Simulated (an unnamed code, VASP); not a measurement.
# Cross-check of CsSnBr3 between VASP and the unnamed code, part 2 of 2

Aim: how closely do two programs agree when they are given the same cell, functional and k mesh?

VASP 6.6.1 and the unnamed code.

So far: Starting point; the unnamed code: band structure, HSE06; VASP: band structure, HSE06.

## (3) VASP: band structure, HSE06 (continued)

Level of this step: HSE06; plane waves and PAW (Cs_sv, Sn_d, Br) (VASP).

Numbers of over 12 decimals in the logs are rounded to 6 here.

OUTCAR, selected parts (step 3):

```text
ion  position               nearest neighbor table
   1  0.000  0.000  0.000-
   2  0.500  0.500  0.500-   3 2.90   4 2.90   5 2.90   4 2.90   5 2.90   3 2.90
   3  0.000  0.500  0.500-   2 2.90   2 2.90
   4  0.500  0.500  0.000-   2 2.90   2 2.90
   5  0.500  0.000  0.500-   2 2.90   2 2.90

  LATTYP: Found a simple cubic cell.
 ALAT       =     5.7956000000

 Subroutine GETGRP returns: Found 48 space group operations
 (whereof 48 operations were pure point group operations)

The static configuration has the point symmetry O_h .

 Found      4 irreducible k-points:

   k-points           NKPTS =      4   k-points in BZ     NKDIM =     27   number of bands    NBANDS=     28

   dimension x,y,z NGX =    36 NGY =   36 NGZ =   36
   dimension x,y,z NGXF=    72 NGYF=   72 NGZF=   72

   ENCUT  =  350.0 eV  25.72 Ry    5.07 a.u.   8.84  8.84  8.84*2*pi/ulx,y,z

   NELECT =      44.0000    total number of electrons

 k-points in reciprocal lattice and weights: Automatic mesh
   0.00000000  0.00000000  0.00000000       0.037
   0.33333333  0.00000000  0.00000000       0.222
   0.33333333  0.33333333  0.00000000       0.444
   0.33333333  0.33333333  0.33333333       0.296

  exchange ACFDT corr.  =         0.00000000  see jH, gK, PRB 81, 115126

 average (electrostatic) potential at core
       1 -44.8338       2 -99.4395       3 -60.2969       4 -60.2969       5 -60.2969

 E-fermi :   0.5727

 k-point     1 :       0.0000    0.0000    0.0000
  band No.  band energies     occupation
    ...
     18      -1.6553      2.00000
     19      -1.6553      2.00000
     20      -1.4752      2.00000
     21      -1.4752      2.00000
     22      -1.4752      2.00000
     23       4.8593      0.00000
     24       5.8669      0.00000
     25       5.8669      0.00000
     26       6.5548      0.00000
     27       6.5548      0.00000
    ...

 k-point     2 :       0.3333    0.0000    0.0000
  band No.  band energies     occupation
    ...
     18      -1.7888      2.00000
     19      -1.7602      2.00000
     20      -1.5880      2.00000
     21      -1.5880      2.00000
     22      -0.8018      2.00000
     23       5.1192      0.00000
     24       5.8884      0.00000
     25       6.5507      0.00000
     26       6.6528      0.00000
     27       6.9807      0.00000
    ...

 k-point     3 :       0.3333    0.3333    0.0000
  band No.  band energies     occupation
    ...
     18      -1.8657      2.00000
     19      -1.7933      2.00000
     20      -1.6567      2.00000
     21      -1.2698      2.00000
     22      -0.0864      2.00000
     23       4.6479      0.00000
     24       4.9127      0.00000
     25       6.5967      0.00000
     26       6.9151      0.00000
     27       7.0473      0.00000
    ...

  energy-cutoff  :      350.00
  volume of cell :      194.67
      direct lattice vectors                 reciprocal lattice vectors
     5.795600000  0.000000000  0.000000000     0.172544689  0.000000000  0.000000000
     0.000000000  5.795600000  0.000000000     0.000000000  0.172544689  0.000000000
     0.000000000  0.000000000  5.795600000     0.000000000  0.000000000  0.172544689

 POSITION                                       TOTAL-FORCE (eV/Angst)
 -----------------------------------------------------------------------------------
      0.00000      0.00000      0.00000         0.000000      0.000000      0.000000
      2.89780      2.89780      2.89780         0.000000      0.000000      0.000000
      0.00000      2.89780      2.89780         0.000000      0.000000      0.000000
      2.89780      2.89780      0.00000         0.000000      0.000000      0.000000
      2.89780      0.00000      2.89780         0.000000      0.000000      0.000000
 -----------------------------------------------------------------------------------
    total drift:                               -0.000001      0.000000     -0.000003

  FREE ENERGIE OF THE ION-ELECTRON SYSTEM (eV)
  ---------------------------------------------------
  free  energy   TOTEN  =       -19.0083380055 eV

  energy  without entropy=      -19.0083380055  energy(sigma->0) =      -19.00833801

 total charge
# of ion       s       p       d       tot
------------------------------------------
    1        2.144   4.746   0.010   6.900
    2        1.462   0.587   9.999  12.049
    3        1.610   3.273   0.011   4.894
    4        1.610   3.273   0.011   4.894
    5        1.610   3.273   0.011   4.894
--------------------------------------------------
tot          8.436  15.152  10.042  33.630

[... 1 further part left out ...]
```

## (4) Comparison

Known differences besides the PAW data sets themselves: exact exchange at q = 0 is treated differently, which shows on coarse meshes; VASP keeps PBE cores, the unnamed code makes them for the functional; the cutoff is 420 eV in the unnamed code and 350 eV in VASP; VASP takes a coarser grid for exact exchange (PRECFOCK = Fast). Total energies have different zeros and are not compared.

Compared:

```csv
quantity,unnamed code,VASP,difference
gap over the path points (eV),0.738,0.741,-0.003
```

Levels at points of the path, from each program's valence-band top (eV; 4 filled, then empty):

```csv
k (reciprocal lattice),unnamed code,VASP
0.000 0.000 0.000,-3.95 -3.77 -3.77 -3.77 2.56 3.56 3.56,-3.95 -3.77 -3.77 -3.77 2.56 3.57 3.57
0.000 0.286 0.000,-4.04 -3.87 -3.87 -3.35 3.25 3.44 4.09,-4.04 -3.87 -3.87 -3.35 3.25 3.44 4.10
0.000 0.500 0.000,-4.09 -3.92 -3.92 -2.43 1.82 4.06 4.67,-4.09 -3.91 -3.91 -2.43 1.82 4.07 4.67
0.286 0.500 0.000,-4.10 -3.97 -3.59 -1.96 1.50 2.90 4.61,-4.10 -3.97 -3.59 -1.96 1.51 2.90 4.62
0.429 0.429 0.000,-4.20 -4.04 -3.45 -1.49 1.52 1.64 4.53,-4.20 -4.04 -3.45 -1.49 1.53 1.64 4.53
0.143 0.143 0.000,-3.93 -3.84 -3.75 -3.71 2.97 3.84 3.85,-3.93 -3.84 -3.75 -3.71 2.97 3.85 3.87
0.071 0.071 0.071,-3.93 -3.79 -3.77 -3.77 2.73 3.68 3.68,-3.93 -3.79 -3.77 -3.77 2.73 3.68 3.68
0.357 0.357 0.357,-3.56 -3.56 -3.51 -1.57 1.68 1.68 2.20,-3.56 -3.56 -3.51 -1.57 1.68 1.68 2.20
0.500 0.500 0.500,-3.39 -3.39 -3.39 0.00 0.74 0.74 0.74,-3.39 -3.39 -3.39 0.00 0.74 0.74 0.74
0.357 0.500 0.357,-3.54 -3.54 -3.46 -1.09 0.95 1.58 2.01,-3.54 -3.54 -3.46 -1.09 0.96 1.59 2.01
```

Among the levels compared (up to four filled and three empty ones at each point), filled levels agree within 2 meV and empty ones within 10 meV.

## (5) Results

| Property | Result |
| --- | --- |
| difference in gap over the path points (band structure, HSE06) | -0.0028 eV |

What this shows: The difference in gap over the path points is -0.0028 eV (band structure, HSE06), within the 0.08 eV picked in this series as the mark of a large difference. How closely two codes agree says nothing of how well the functional describes the real material.

Measured cost of the runs behind these results (SCF and bands, HSE06, CsSnBr3, 5 atoms, k-mesh 3×3×3), on shared hosts:

| program | cutoff | hardware | wall time |
| --- | --- | --- | --- |
| VASP | 350 eV | 4 MPI ranks of AMD EPYC 7R43 (Zen 3) | not given |
| unnamed code | 420 eV | 4 threads of Arm Neoverse V2 | 63 s |

[Lines on the potential files, build, host, timing and source positions are cut from VASP's logs without a mark.]

[Logs are printed without paths, hosts, clocks, repeated set-up lines and the standing remarks that a program may print on its own settings, such as how far it seeks lower states.]

[Hosts, paths, dates, database ids (printed as entryN), source tags and the programs' standing remarks are cut or masked in the printed files.]
